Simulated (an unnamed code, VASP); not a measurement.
# Cross-check of WS2 between VASP and the unnamed code

Wanted: the spread between two codes on one cell, functional and k mesh. Of the first pair: The structure shown is the start of the unnamed-code relaxation below; VASP solves that cell, so the two are compared at the walk's first step.

Calculated with the unnamed code; plane waves, with VASP 6.6.1 beside it; PBEsol with D3(BJ).

## (1) The structure

The cell holds 3 atoms: 2 S and 1 W. Its edges and angles: a = 3.180 Å, b = 3.180 Å, c = 18.125 Å, α = 90.0°, β = 90.0°, γ = 120.0°. It derives from WS2 (Tungstenite). As first built, before any earlier steps moved the atoms or strained the cell (in the runner's words): kind sheets cut from a layered crystal; sheets 1. Vacuum lies along c.

## (2) the unnamed code: relaxation, PBEsol with D3(BJ)

The unnamed code runs on its default PAW (the set named soft_2) files.

The two programs are compared at the cell with which this relaxation starts, whose forces are those of its first step.

input.yaml reads:

```yaml
crystal:
  lattice:
    - [3.18, 0.0, 0.0]
    - [-1.59, 2.753960784, 0.0]
    - [0.0, 0.0, 18.125]
  atoms:
    - { symbol: S, position: [0.666666667, 0.333333333, 0.586206897] }
    - { symbol: W, position: [0.333333333, 0.666666667, 0.5] }
    - { symbol: S, position: [0.666666667, 0.333333333, 0.413793103] }
kpoints:
  mp_grid: { grid: [12, 12, 1] }
scf:
  occupations: { method: fermi_dirac, width: 0.02 }
  n_extra_bands: 8
hamiltonian:
  xc: pbesol
  pseudopotentials: { kind: paw }
  dispersion: d3bj
output:
  forces: true
  write_potential: true
  volumetric_format: []
relax:
  f_tol: 0.03
  max_steps: 45
  cell: { fix: [c, alpha, beta] }
```

Started as:

```sh
$ dft run input.yaml --threads 4 --pin off --max-ram 12288MiB --backend cpu --events-out ev --progress --plain --runs-dir out
```

Numbers of over 12 decimals in the logs are rounded to 6 here.

Log:

```text
scf.n_extra_bands = 8 over 13 filled bands (N_el = 26.0): the run solves 21 bands
Engine: dft, aarch64-unknown-linux-gnu
Pseudopotentials: kind: paw
Pseudopotential: S, paw, valence charge 6, recommended cutoff 420 eV (normal), S.paw
Pseudopotential: W, paw, valence charge 14, recommended cutoff 420 eV (normal), W.paw
Functional definition: PBEsol
  exchange = pbesol_x
  correlation = pbesol_c
Crystal: 3 atoms, lattice volume = 158.731 Å³
Basis set: ecut = 420 eV, 3085 PW (Γ), exchange–correlation on 48×48×250 points (8 copies of the dense FFT grid, shifted against one another)
Bands: 21, of which v1, the nominal top of the filled ones, is band 13 counted from 1 (12 counted from 0)
Symmetry: 12 space group operations
Space group: P-6m2 (ITA 187), of the structure as read, at distance tolerance 5.4e-5 Å
k-points: 19 of 144 (time reversal used)
Non-local potential: S, projectors of the file, l = 0: 2, l = 1: 2, l = 2: 2
Non-local potential: W, projectors of the file, l = 0: 3, l = 1: 2, l = 2: 2, l = 3: 1
PAW form: soft (Blöchl's): semilocal exchange-correlation on the pseudo side does not see the compensation charge
PAW frozen core: S, regenerated for the run's functional, and the local potential with it (the file was generated under x = pbe(κ = 0.804, μ = 0.219515), c = pbe(β = 0.066725))
PAW frozen core: W, regenerated for the run's functional, and the local potential with it (the file was generated under x = pbe(κ = 0.804, μ = 0.219515), c = pbe(β = 0.066725))
PAW one-centre angular grid: S, 110 points (default); XC on 64 Gauss nodes
PAW one-centre angular grid: W, 590 points (default); XC on 64 Gauss nodes
Initial density: superposition of atomic densities (neutral atoms: chi_scale 0, normalization atom), corrected by the library's trained network
Initial wavefunctions: pseudopotential atomic-orbital guess
Functional: x = pbesol(κ = 0.804, μ = 0.123457), c = pbesol(β = 0.046)
SCF iter   1: F=—  HF=-12029.783421 eV  |F-HF|=—  |Δ(HF+E_count)|=         —  Δρ=5.36e-3  dr2=1.04e-1  ethr=1.77e-3  ⟨swp⟩=9.4  Hψ=2764  notcnv=0
preconditioner: auto → none  [insulator: Δε(μ)=1.718 eV  Ē_g=10.753 eV  σ=0.020 eV  W_gap=1.00  n_scr=10 (ndim 8)  ℏωp=12.5 eV  f_vac=0.633  D(μ)=0.00/eV (n_scr^D=0)  ε∞_Penn≈2.4]
SCF iter   2: F=—  HF=-12029.826852 eV  |F-HF|=—  |Δ(HF+E_count)|=   4.34e-2  Δρ=7.64e-3  dr2=3.44e-1  ethr=4.01e-4  ⟨swp⟩=3.5  Hψ=871  notcnv=0  defer=68  recentre
SCF iter   3: F=—  HF=-12029.771055 eV  |F-HF|=—  |Δ(HF+E_count)|=   5.58e-2  Δρ=1.92e-3  dr2=4.25e-3  ethr=4.01e-4  ⟨swp⟩=3.0  Hψ=607  notcnv=0  defer=68
SCF iter   4: F=—  HF=-12029.774361 eV  |F-HF|=—  |Δ(HF+E_count)|=   3.31e-3  Δρ=4.32e-4  dr2=2.19e-4  ethr=1.63e-5  ⟨swp⟩=2.2  Hψ=748  notcnv=0  defer=67
SCF iter   5: F=—  HF=-12029.774492 eV  |F-HF|=—  |Δ(HF+E_count)|=   1.31e-4  Δρ=1.62e-4  dr2=2.03e-5  ethr=8.44e-7  ⟨swp⟩=2.2  Hψ=509  notcnv=0  defer=67
SCF iter   6: F=—  HF=-12029.774403 eV  |F-HF|=—  |Δ(HF+E_count)|=   8.87e-5  Δρ=3.80e-5  dr2=2.72e-6  ethr=7.80e-8  ⟨swp⟩=2.8  Hψ=716  notcnv=0  defer=67
SCF iter   7: F=—  HF=-12029.774402 eV  |F-HF|=—  |Δ(HF+E_count)|=   9.85e-7  Δρ=8.94e-6  dr2=1.64e-7  ethr=1.05e-8  ⟨swp⟩=3.0  Hψ=620  notcnv=0  defer=67
SCF iter   8: F=-12029.774402 eV  HF=-12029.774402 eV  |F-HF|=1.17e-9  |Δ(HF+E_count)|=   3.20e-8  Δρ=8.82e-7  dr2=1.46e-9  ethr=3.85e-10  ⟨swp⟩=11.9  Hψ=2667  notcnv=0
SCF 1 converged in 8 iterations: F = -12029.774402 eV  dr2 = 1.46e-9
  greatest PAW one-centre occupation: 1.000 electrons in one spin orbital (limit 2), on the W atom at site 1 (counted from 0), in its partial waves of l = 0
relax step   1: F+E_penalty+E_count = -12029.77440214 eV  Δ(F+E_penalty+E_count) = +0.000e0 eV  max|allowed force component| = 2.113e-1 eV/Å  Δτ_max = 0.0000 Å  P = -1.565 GPa  Ω = 158.731 Å³  fix = [c, alpha, beta]  reactions: c -0.677 GPa  (8 SCF iters, dr2 threshold 1.00e-7 eV, accepted)
[...]
relax step   3: F+E_penalty+E_count = -12029.80854139 eV  Δ(F+E_penalty+E_count) = -1.969e-2 eV  max|allowed force component| = 1.608e-2 eV/Å  Δτ_max = 0.0250 Å  P = -0.085 GPa  Ω = 153.366 Å³  energy of the carried Pulay correction = +2.858e-4 eV  fix = [c, alpha, beta]  reactions: c -0.064 GPa  (6 SCF iters, dr2 threshold 3.00e-7 eV, accepted)
[...]
relax step   4: F+E_penalty+E_count = -12029.80861721 eV  Δ(F+E_penalty+E_count) = -7.582e-5 eV  max|allowed force component| = 2.489e-3 eV/Å  Δτ_max = 0.0001 Å  P = -0.012 GPa  Ω = 153.158 Å³  energy of the carried Pulay correction = +2.971e-4 eV  fix = [c, alpha, beta]  reactions: c -0.020 GPa  (5 SCF iters, dr2 threshold 2.27e-8 eV, accepted)
[...]
relax step   5: F+E_penalty+E_count = -12029.80833414 eV  Δ(F+E_penalty+E_count) = +2.831e-4 eV  max|allowed force component| = 2.373e-3 eV/Å  Δτ_max = 0.0000 Å  P = -0.012 GPa  Ω = 153.158 Å³  fix = [c, alpha, beta]  reactions: c -0.019 GPa  stress off target by 8.42e-3 GPa on what of the cell is left free  SCF on the basis re-selected at this cell (its energy is not comparable with the rows above)  (6 SCF iters)
basis re-selected at this cell: Δ(F+E_penalty+E_count) = +2.831e-4 eV, ΔP = -0.000 GPa vs the last step (what re-selecting the basis moved, of the pressure what is left beyond the Pulay correction that the steps carried, after the strain that the cell walked since its last selection, with what the two solves' SCF thresholds leave and, on support functions, any second-order correction that the steps lacked; it is no m [...]
WARN: The output density's exchange-correlation potential varies sharply where the density is thin. Do not read a vacuum level from v_tot or v_xc, or from such a field of the output density. On a cell that repeats whose density bears no net charge and no dipole along the vacuum's axis use v_es (v_loc + v_h of the components); under efield.dipole_correction with no amplitude use v_es + v_field, which holds any externa [...]
SCF converged after 6 iterations
Free energy (F): -12029.808334 eV
Harris-Foulkes:  -12029.808334 eV  (|F-HF|=0.00e0)
Internal energy: -12029.808334 eV  (E = F + TS)
E sigma→0 (E₀):  -12029.808334 eV
Fermi energy:    1.070961 eV
--- Per-component energies (eV) ---
  E_band       = -472.118324
  E_kinetic    = 667.942259
  E_local      = -14118.139341  (includes V_loc(G=0)·N_el)
  E_nonlocal   = 60.342365
  E_hartree    = 6735.291848
  E_xc         = -459.026707
  E_vxc        = -415.368184  (∫ρ·V_xc dr)
  E_paw        = -9604.589925  (= ΣΔE_a)
  E_vpaw       = -137.479036  (= ΣTr[D̂ρ^β])
  E_aug_tail   = -0.000065  (compensation charges beyond the density's cutoff)
  E_ewald      = 4688.784299
  E_disp       = -0.758758  (pairwise vdW)
  E_core_change = 0.345691  (= ΣΔE_core)
  E_smearing   = -0.000000  (= −TS)
  E_closure    = 0.000000  (closes the sum)
  Σ components = -12029.808334   (vs F -12029.808334, Δ=0.00e0)
--- Forces (eV/Å), atoms counted from 1 ---
  atom   1  S     -0.00000000     0.00000000    -0.00237318
  atom   2  W      0.00000000    -0.00000000    -0.00000000
  atom   3  S      0.00000000    -0.00000000     0.00237318
  max |Σ_I F_I| component: 1.39e-17 eV/Å
--- Stress (GPa, compression-positive) ---
       -0.008421       0.000000      -0.000000
        0.000000      -0.008421      -0.000000
       -0.000000      -0.000000      -0.019492
  P = ⅓ Tr σ = -0.0121 GPa (-0.121 kbar)
--- Band table (eV; the first three rows and the last of 19) ---
  k-point 0: bands = [... 9 lower, -2.1773, -1.4314, -1.4314, -0.1266, 3.1330, 3.1330, 3.2919, 3.2919, ... 4 higher]
  k-point 1: bands = [... 9 lower, -2.5427, -1.6265, -1.2840, -0.1670, 2.9602, 3.0186, 3.1784, 3.3602, ... 4 higher]
  k-point 2: bands = [... 9 lower, -2.2730, -2.0778, -1.3176, -0.3924, 2.4643, 2.9367, 3.0191, 3.8739, ... 4 higher]
  k-point 18: bands = [... 9 lower, -3.8229, -3.2724, -2.3691, 0.0875, 2.1235, 3.3405, 4.2886, 5.9692, ... 4 higher]
--- Relaxed structure (4 steps of the walk, 4 accepted, 1 SCFs on fresh bases) ---
  F+E_penalty+E_count = -12029.80833414 eV   max|allowed force component| = 2.373e-3 eV/Å   (the final SCF, on the basis selected at the relaxed cell)
  cell:  # Å, volume = 153.1584 Å³
    - [3.123676, 2.084394604606073e-18, 0]
    - [-1.561838, 2.705183, 0]
    - [0, 0, 18.125]
  atoms:
    - { symbol: S, position: [0.666667, 0.333333, 0.586762] }
    - { symbol: W, position: [0.333333, 0.666667, 0.500000] }
    - { symbol: S, position: [0.666667, 0.333333, 0.413238] }
```

Run time: 7 s. Hardware: 4 threads of Arm Neoverse V1, shared host; peak memory 0.46 GiB.

## (3) VASP: single point, PBEsol with D3(BJ), start cell, pair 1

The same cell, functional, mesh and smearing now go to VASP, with its own data sets.

Lines of VASP's logs that name or quote its potential files are left out.

INCAR reads:

```
SYSTEM = WS2
PREC = Accurate
ENCUT = 520
EDIFF = 1E-06
NELM = 120
ISMEAR = -1
SIGMA = 0.02
LREAL = .FALSE.
ALGO = Normal
GGA = PS
IVDW = 12
NBANDS = 15
LASPH = .TRUE.
LORBIT = 11
LWAVE = .FALSE.
LCHARG = .FALSE.
ISIF = 2
GGA_COMPAT = .FALSE.
EFERMI = MIDGAP
```

POSCAR reads:

```
WS2
1.0
    3.1800000000      0.0000000000      0.0000000000
   -1.5900000000      2.7539610000      0.0000000000
    0.0000000000      0.0000000000     18.1250000000
S W
2 1
Direct
    0.6666666667      0.3333333333      0.5862068966
    0.6666666667      0.3333333333      0.4137931034
    0.3333333333      0.6666666667      0.5000000000
```

KPOINTS reads:

```
Automatic mesh
0
Gamma
12 12 1
0 0 0
```

The projector-augmented-wave data sets are S and W (PBE family, release 64).

Started as:

```sh
$ mpirun -np 1 vasp_std
```

Log:

```text
[banner, memory and clock lines left out]
running    1 mpi-ranks, on    1 nodes
 distrk:  each k-point on    1 cores,    1 groups
 distr:  one band on    1 cores,    1 groups

 POSCAR found type information on POSCAR S W
 POSCAR found :  2 types and       3 ions
|                                                                             |
|               ----> ADVICE to this user running VASP <----                  |
|                                                                             |
|     You enforced a specific xc type in the INCAR file but a different       |
|     [... a line on the potential file left out ...]
|     I HOPE YOU KNOW WHAT YOU ARE DOING!                                     |
|                                                                             |

 LDA part: xc-table for (Slater+PW92), standard interpolation
 POSCAR, INCAR and KPOINTS ok, starting setup
 FFT: planning ... GRIDC
 FFT: planning ... GRID_SOFT
 FFT: planning ... GRID
 WAVECAR not read
 entering main loop
       N       E                     dE             d eps       ncg     rms          rms(c)
DAV:   1     0.121671593290E+03    0.12167E+03   -0.65281E+03   570   0.916E+02
DAV:   2    -0.137044102810E+02   -0.13538E+03   -0.12799E+03   933   0.189E+02
DAV:   3    -0.264409718675E+02   -0.12737E+02   -0.12620E+02   787   0.650E+01
DAV:   4    -0.266809937433E+02   -0.24002E+00   -0.23959E+00   718   0.108E+01
DAV:   5    -0.266877080409E+02   -0.67143E-02   -0.67127E-02   847   0.172E+00    0.282E+01
DAV:   6    -0.255164643090E+02    0.11712E+01   -0.31473E+00   855   0.127E+01    0.122E+01
DAV:   7    -0.253675291394E+02    0.14894E+00   -0.10252E+00   717   0.808E+00    0.598E+00
DAV:   8    -0.252962113466E+02    0.71318E-01   -0.14905E-01   759   0.331E+00    0.921E-01
DAV:   9    -0.252946019897E+02    0.16094E-02   -0.26669E-02   808   0.113E+00    0.430E-01
DAV:  10    -0.252930671492E+02    0.15348E-02   -0.65485E-03   780   0.571E-01    0.190E-01
DAV:  11    -0.252930399316E+02    0.27218E-04   -0.52394E-04   801   0.188E-01    0.740E-02
DAV:  12    -0.252928661411E+02    0.17379E-03   -0.37015E-04   780   0.119E-01    0.448E-02
DAV:  13    -0.252928934894E+02   -0.27348E-04   -0.38645E-05   759   0.451E-02    0.249E-02
DAV:  14    -0.252930508818E+02   -0.15739E-03   -0.38605E-05   703   0.329E-02    0.282E-02
DAV:  15    -0.252930741593E+02   -0.23278E-04   -0.83045E-06   731   0.168E-02    0.651E-03
DAV:  16    -0.252930960221E+02   -0.21863E-04   -0.10771E-05   696   0.127E-02    0.901E-03
DAV:  17    -0.252930983080E+02   -0.22859E-05   -0.78495E-07   710   0.430E-03    0.246E-03
DAV:  18    -0.252931321764E+02   -0.33868E-04   -0.18374E-06   658   0.495E-03    0.286E-03
DAV:  19    -0.252931408760E+02   -0.86996E-05   -0.21433E-07   671   0.219E-03    0.130E-03
DAV:  20    -0.252931538641E+02   -0.12988E-04   -0.10491E-06   578   0.320E-03    0.116E-03
DAV:  21    -0.252931549247E+02   -0.10606E-05   -0.60583E-08   600   0.113E-03    0.391E-04
DAV:  22    -0.252931556931E+02   -0.76840E-06   -0.37257E-08   502   0.569E-04
   1 F= -.26025699E+02 E0= -.26025699E+02  d E =-.712695E-21
```

[end of part 1 of 2]

[Lines on the potential files, build, host, timing and source positions are cut from VASP's logs without a mark.]

[Logs are printed without paths, hosts, clocks, repeated set-up lines and the standing remarks that a program may print on its own settings, such as how far it seeks lower states.]

[Hosts, paths, dates, database ids (printed as entryN), source tags and the programs' standing remarks are cut or masked in the printed files.]

[VASP runs that did not converge can be left out without a line of their own.]
